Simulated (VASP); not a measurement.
# TaRu (Cmmm) in VASP: single point with r2SCAN

Aim: the single point of TaRu with r2SCAN.

All numbers are computed with VASP 6.6.1; they aren't measurements. Logs are shortened: lines on timing, memory, paths and dates and some standing lists are left out, and cuts for length are marked.

### Step 1. The cell of the first run

Symmetry: Cmmm, No. 65, orthorhombic system. The conventional cell has a = 3.573 Å, b = 5.058 Å, c = 4.162 Å, α = 90.00°, β = 90.00°, γ = 90.00°. Ta (site symmetry mmm) has 8 Ru at 2.74 to 3.28 Å and 6 Ta at 3.10 to 3.57 Å within 3.6 Å. Within 3.6 Å of Ru (site symmetry mmm) lie 8 Ta at 2.74 to 3.28 Å and 6 Ru at 3.10 to 3.57 Å.

### Step 2. Single point, r2SCAN (strain +0.080 along x and y, +0.000 along z)

Contents of POSCAR:

```
TaRu
1.0
    1.7864517600     -2.5289420400      0.0000000000
    1.7864517600      2.5289420400      0.0000000000
    0.0000000000      0.0000000000      4.1624230000
Ta Ru
1 1
Direct
    0.5000000000      0.5000000000      0.5000000000
    0.0000000000      0.0000000000      0.0000000000
```

Contents of INCAR.step1:

```
PREC = Accurate ; ENCUT = 520
ISMEAR = 0 ; SIGMA = 0.15
LREAL = F ; LASPH = T
NELM = 100 ; NBANDS = 20
GGA = PE ; ALGO = Normal
EDIFF = 1E-4 ; LWAVE = T
LCHARG = F
```

Contents of INCAR.step2:

```
PREC = Accurate ; ENCUT = 520
EDIFF = 1E-7 ; ISMEAR = 0
SIGMA = 0.15 ; LREAL = F
LASPH = T ; NELM = 100
ALGO = Normal ; ISIF = 2
LWAVE = F ; LCHARG = F
METAGGA = R2SCAN ; LMIXTAU = T
NBANDS = 20 ; ISTART = 1
```

Contents of KPOINTS:

```
Automatic mesh
0
Gamma
  18 18 12
```

Potentials or basis: VASP PAW PBE potentials, release 64 (Ta_pv, Ru_pv).

Started as:

```console
$ cat potpaw_PBE.64/Ta_pv/POTCAR potpaw_PBE.64/Ru_pv/POTCAR > POTCAR
$ cp INCAR.step1 INCAR
$ mpirun -np 1 vasp_std > vasp.out
$ cp INCAR.step2 INCAR
$ mpirun -np 1 vasp_std > vasp.out
```

OUTCAR:

```text
PREC = Accurate
   ENCUT = 520
   EDIFF = 1E-7
   ISMEAR = 0
   LREAL = F
   LASPH = T
   NELM = 100
   ISIF = 2
   METAGGA = R2SCAN
   ISTART = 1

 ion  position               nearest neighbor table
   1  0.500  0.500  0.500-   2 2.74   2 2.74   2 2.74   2 2.74   2 3.28   2 3.28   2 3.28   2 3.28

   2  0.000  0.000  0.000-   1 2.74   1 2.74   1 2.74   1 2.74   1 3.28   1 3.28   1 3.28   1 3.28

  LATTYP: Found a base centered orthorhombic cell.
 ALAT       =     3.5729035200
 B/A-ratio  =     1.4156229105
 C/A-ratio  =     1.1649973129

  Lattice vectors:

 A1 = (   1.7864517600,  -2.5289420400,   0.0000000000)
 A2 = (   1.7864517600,   2.5289420400,   0.0000000000)
 A3 = (   0.0000000000,   0.0000000000,   4.1624230000)

Analysis of symmetry for initial positions (statically):
=====================================================================
 Subroutine PRICEL returns:
 Original cell was already a primitive cell.

 Routine SETGRP: Setting up the symmetry group for a
 base centered orthorhombic supercell.

 Subroutine GETGRP returns: Found  8 space group operations
 (whereof  8 operations were pure point group operations)
 out of a pool of  8 trial point group operations.

The static configuration has the point symmetry D_2h.

Analysis of symmetry for dynamics (positions and initial velocities):
=====================================================================
 Subroutine PRICEL returns:
 Original cell was already a primitive cell.

 Routine SETGRP: Setting up the symmetry group for a
 base centered orthorhombic supercell.

 Subroutine GETGRP returns: Found  8 space group operations
 (whereof  8 operations were pure point group operations)
 out of a pool of  8 trial point group operations.

The dynamic configuration has the point symmetry D_2h.

 Subroutine INISYM returns: Found  8 space group operations
 (whereof  8 operations are pure point group operations),
 and found     1 'primitive' translations

----------------------------------------------------------------------------------------

                                     Primitive cell

  volume of cell :      37.6103

  direct lattice vectors                    reciprocal lattice vectors
     1.786451760 -2.528942040  0.000000000     0.279884412 -0.197711135  0.000000000
     1.786451760  2.528942040  0.000000000     0.279884412  0.197711135  0.000000000
     0.000000000  0.000000000  4.162423000     0.000000000  0.000000000  0.240244684

  length of vectors
     3.096281275  3.096281275  4.162423000     0.342673280  0.342673280  0.240244684

  position of ions in fractional coordinates (direct lattice)
     0.500000000  0.500000000  0.500000000
     0.000000000  0.000000000  0.000000000

  ion indices of the primitive-cell ions
   primitive index   ion index
                 1           1
                 2           2

----------------------------------------------------------------------------------------

 KPOINTS: Automatic mesh

Automatic generation of k-mesh.
 Grid dimensions read from file:
 generate k-points for:   18   18   12

 Generating k-lattice:

  Cartesian coordinates                     Fractional coordinates (reciprocal lattice)
     0.015549134 -0.010983952  0.000000000     0.055555556  0.000000000  0.000000000
     0.015549134  0.010983952  0.000000000     0.000000000  0.055555556  0.000000000
     0.000000000  0.000000000  0.020020390     0.000000000  0.000000000  0.083333333

  Length of vectors
     0.019037404  0.019037404  0.020020390

  Shift w.r.t. Gamma in fractional coordinates (k-lattice)
     0.000000000  0.000000000  0.000000000

 Subroutine IBZKPT returns following result:
 ===========================================

 Found    637 irreducible k-points:

 Following reciprocal coordinates:
            Coordinates               Weight
  0.000000  0.000000  0.000000      1.000000
  0.055556 -0.000000  0.000000      4.000000
  0.111111 -0.000000  0.000000      4.000000
  0.166667 -0.000000  0.000000      4.000000
  0.222222 -0.000000  0.000000      4.000000
  0.277778  0.000000  0.000000      4.000000
[... 16 lines left out ...]
 -0.277778  0.055556  0.000000      4.000000
 -0.222222  0.055556  0.000000      4.000000
 [... further k-points ...]
   k-points           NKPTS =    637   k-points in BZ     NKDIM =    637   number of bands    NBANDS=     20
   number of dos      NEDOS =    301   number of ions     NIONS =      2
   total plane-waves  NPLWV =  18432
   dimension x,y,z NGX =    24 NGY =   24 NGZ =   32
   dimension x,y,z NGXF=    48 NGYF=   48 NGZF=   64
   ions per type =               1   1
   NGX,Y,Z   is equivalent  to a cutoff of  12.89, 12.89, 12.78 a.u.
   NGXF,Y,Z  is equivalent  to a cutoff of  25.77, 25.77, 25.56 a.u.
 SYSTEM =  unknown system
   PREC   = accura    normal or accurate (medium, high low for compatibility)
   ISTART =      1    job   : 0-new  1-cont  2-samecut
   ICHARG =      0    charge: 1-file 2-atom 10-const
   ISPIN  =      1    spin polarized calculation?
   LNONCOLLINEAR =      F non collinear calculations
   LSORBIT =      F    spin-orbit coupling
   LASPH  =      T    aspherical Exc in radial PAW
   ENCUT  =  520.0 eV  38.22 Ry    6.18 a.u.   5.76  5.76  7.74*2*pi/ulx,y,z
   NELM   =    100;   NELMIN=  2; NELMDL=  0     # of ELM steps
   EDIFF  = 0.1E-06   stopping-criterion for ELM
   LREAL  =      F    real-space projection
   EDIFFG = 0.1E-05   stopping-criterion for IOM
   NSW    =      0    number of steps for IOM
   IBRION =     -1    ionic relax: 0-MD 1-quasi-New 2-CG
   NFREE  =      0    steps in history (QN), initial steepest desc. (CG)
   ISIF   =      2    stress and relaxation
   ISYM   =      2    0-nonsym 1-usesym 2-fastsym
   POTIM  = 0.5000    time-step for ionic-motion
   TEBEG  =    0.0;   TEEND  =   0.0 temperature during run
   PSTRESS=    0.0 pullay stress
   NELECT =      25.0000    total number of electrons
   NUPDOWN=      -1.0000    fix difference up-down
   EMIN   =  10.00;   EMAX   =-10.00  energy-range for DOS
   EFERMI =   0.00;   METHOD = LEGACY
   ISMEAR =     0;   SIGMA  =   0.15  broadening in eV -4-tet -1-fermi 0-gaus
   EFERMI_NEDOS =   21; number of points for ismear=-14 and -15
   IALGO  =     38    algorithm
   IMIX   =      4    mixing-type and parameters
     AMIX     =   0.40;   BMIX     =  1.00
     AMIX_MAG =   1.60;   BMIX_MAG =  1.00
  volume/ion in A,a.u.               =      18.81       126.90
  Fermi-wavevector in a.u.,A,eV,Ry     =   1.428738  2.699924 27.773482  2.041293
  Thomas-Fermi vector in A             =   2.548768
   LORBIT       =      0    0 simple, 1 ext, 2 COOP (PROOUT), +10 PAW based schemes
   METAGGA = R2SCAN    functional components
   LHFCALC =     F    Hartree Fock is set to
   AEXX    =    0.0000 exact exchange contribution
   IVDW    =     0    specifies the selected vdW correction
   LEPSILON=     F    determine dielectric tensor
   LRPA    =     F    only Hartree local field effects (RPA)
 non-spin polarized calculation
 Gauss-broadening in eV      SIGMA  =   0.15
  energy-cutoff  :      520.00
  volume of cell :       37.61
 maximum number of plane-waves:      1030
   NGX = 11   NGY = 11   NGZ = 15

 number of electron      25.0000001 magnetization

 Free energy of the ion-electron system (eV)
  ---------------------------------------------------
  ext. energy  EPLUGINS =         0.00000000
  ---------------------------------------------------
  free energy    TOTEN  =       -73.70830015 eV

  energy without entropy =      -73.68424083  energy(sigma->0) =      -73.69627049

 E-fermi :   6.8658     XC(G=0): -13.3810

 val. band max:        6.8652561797   @ k =   0.1111  -0.0000   0.3333
 cond. band min:       6.8666097460   @ k =   0.2778   0.1667   0.0833
 fundamental gap:      0.0013535663
 Fermi energy:         6.8657691533

 k-point     1 :       0.0000    0.0000    0.0000
  band No.  band energies     occupation
      1     -37.0755      2.00000
      2     -36.9062      2.00000
      3     -36.8705      2.00000
      4     -29.2984      2.00000
      5     -29.0956      2.00000
      6     -29.0692      2.00000
[... 12 lines left out ...]
     19      15.9146      0.00000
     20      17.4329      0.00000

 k-point     2 :       0.0556   -0.0000    0.0000
  band No.  band energies     occupation
      1     -37.0746      2.00000
      2     -36.9082      2.00000
      3     -36.8730      2.00000
      4     -29.2982      2.00000
      5     -29.1033      2.00000
      6     -29.0750      2.00000
[... 12 lines left out ...]
     19      15.9145      0.00000
     20      17.1750      0.00000

 k-point     3 :       0.1111   -0.0000    0.0000
  band No.  band energies     occupation
      1     -37.0720      2.00000
      2     -36.9153      2.00000
      3     -36.8785      2.00000
      4     -29.2976      2.00000
      5     -29.1347      2.00000
      6     -29.0821      2.00000
[... 12 lines left out ...]
     19      15.9145      0.00000
     20      17.1720      0.00000

 k-point     4 :       0.1667   -0.0000    0.0000
  band No.  band energies     occupation
      1     -37.0679      2.00000
      2     -36.9297      2.00000
      3     -36.8834      2.00000
      4     -29.2968      2.00000
      5     -29.1888      2.00000
      6     -29.0865      2.00000
[... 12 lines left out ...]
     19      15.9145      0.00000
     20      16.6682      0.00000

 k-point     5 :       0.2222   -0.0000    0.0000
  band No.  band energies     occupation
      1     -37.0630      2.00000
      2     -36.9505      2.00000
      3     -36.8864      2.00000
      4     -29.2957      2.00000
      5     -29.2562      2.00000
      6     -29.0903      2.00000
[... 12 lines left out ...]
     19      15.6383      0.00000
     20      15.9145      0.00000
[... 353 lines left out ...]
      6     -29.1043      2.00000
[... 12 lines left out ...]
     19      15.9145      0.00000
     20      17.1763      0.00000

 k-point    22 :      -0.3333    0.0556    0.0000
  band No.  band energies     occupation
      1     -37.0544      2.00000
      2     -36.9944      2.00000
      3     -36.8916      2.00000
      4     -29.3854      2.00000
      5     -29.2884      2.00000
      6     -29.1002      2.00000
[... 12 lines left out ...]
     19      15.9148      0.00000
     20      16.7263      0.00000

 k-point    23 :      -0.2778    0.0556    0.0000
  band No.  band energies     occupation
      1     -37.0595      2.00000
      2     -36.9714      2.00000
      3     -36.8908      2.00000
      4     -29.3184      2.00000
      5     -29.2892      2.00000
      6     -29.0965      2.00000
[... 12 lines left out ...]
     19      15.5756      0.00000
     20      15.9145      0.00000

 k-point    24 :      -0.2222    0.0556    0.0000
  band No.  band energies     occupation
      1     -37.0646      2.00000
      2     -36.9477      2.00000
      3     -36.8896      2.00000
      4     -29.2906      2.00000
      5     -29.2472      2.00000
      6     -29.0937      2.00000
[... 12 lines left out ...]
     19      15.9145      0.00000
     20      16.2348      0.00000

 [... further k-points ...]

------------------------ aborting loop because EDIFF is reached ----------------------------------------

  FORCE on cell =-STRESS in cart. coord.  units (eV):
  Direction    XX          YY          ZZ          XY          YZ          ZX
  --------------------------------------------------------------------------------------
  -------------------------------------------------------------------------------------
  Total       -6.2960067     -7.2103134     -6.9200789      0.0000000      0.0000000      0.0000000
  in kB     -268.2065539   -307.1555350   -294.7916978      0.0000000      0.0000000      0.0000000
  external PRESSURE =    -290.0512623 kB  Pullay stress =       0.0000000 kB

 VOLUME and BASIS-vectors are now :
 -----------------------------------------------------------------------------
  energy-cutoff  :      520.00
  volume of cell :       37.61
      direct lattice vectors                 reciprocal lattice vectors
     1.786451760 -2.528942040  0.000000000     0.279884412 -0.197711135  0.000000000
     1.786451760  2.528942040  0.000000000     0.279884412  0.197711135  0.000000000
     0.000000000  0.000000000  4.162423000     0.000000000  0.000000000  0.240244684

 POSITION                                       TOTAL-FORCE (eV/Angst)
 -----------------------------------------------------------------------------------
      1.78645      0.00000      2.08121         0.000000      0.000000      0.000000
      0.00000      0.00000      0.00000         0.000000      0.000000      0.000000
 -----------------------------------------------------------------------------------
    total drift:                                0.000000     -0.000000      0.000000

  FREE ENERGIE OF THE ION-ELECTRON SYSTEM (eV)
  ---------------------------------------------------
  free  energy   TOTEN  =       -73.7083001528 eV

  energy  without entropy=      -73.6842408342  energy(sigma->0) =      -73.69627049
```

It took 7.8 min on 1 thread of Intel Xeon 6975P-C (Granite Rapids), shared host; peak memory 0.54 GiB.

Results:

- Free energy: -73.7083 eV
- Pressure: -29.0 GPa
- Band gap on the k mesh: zero (an odd number of electrons rules out a gap without spin polarisation)

Caveat: the cell differs from its parent crystal (strain +0.080 along x and y, +0.000 along z); the cell stands under tension; the PAW data sets were made with another functional, which shifts forces and pressure a little; spin-orbit coupling is left out, which moves the levels of the heavy elements.
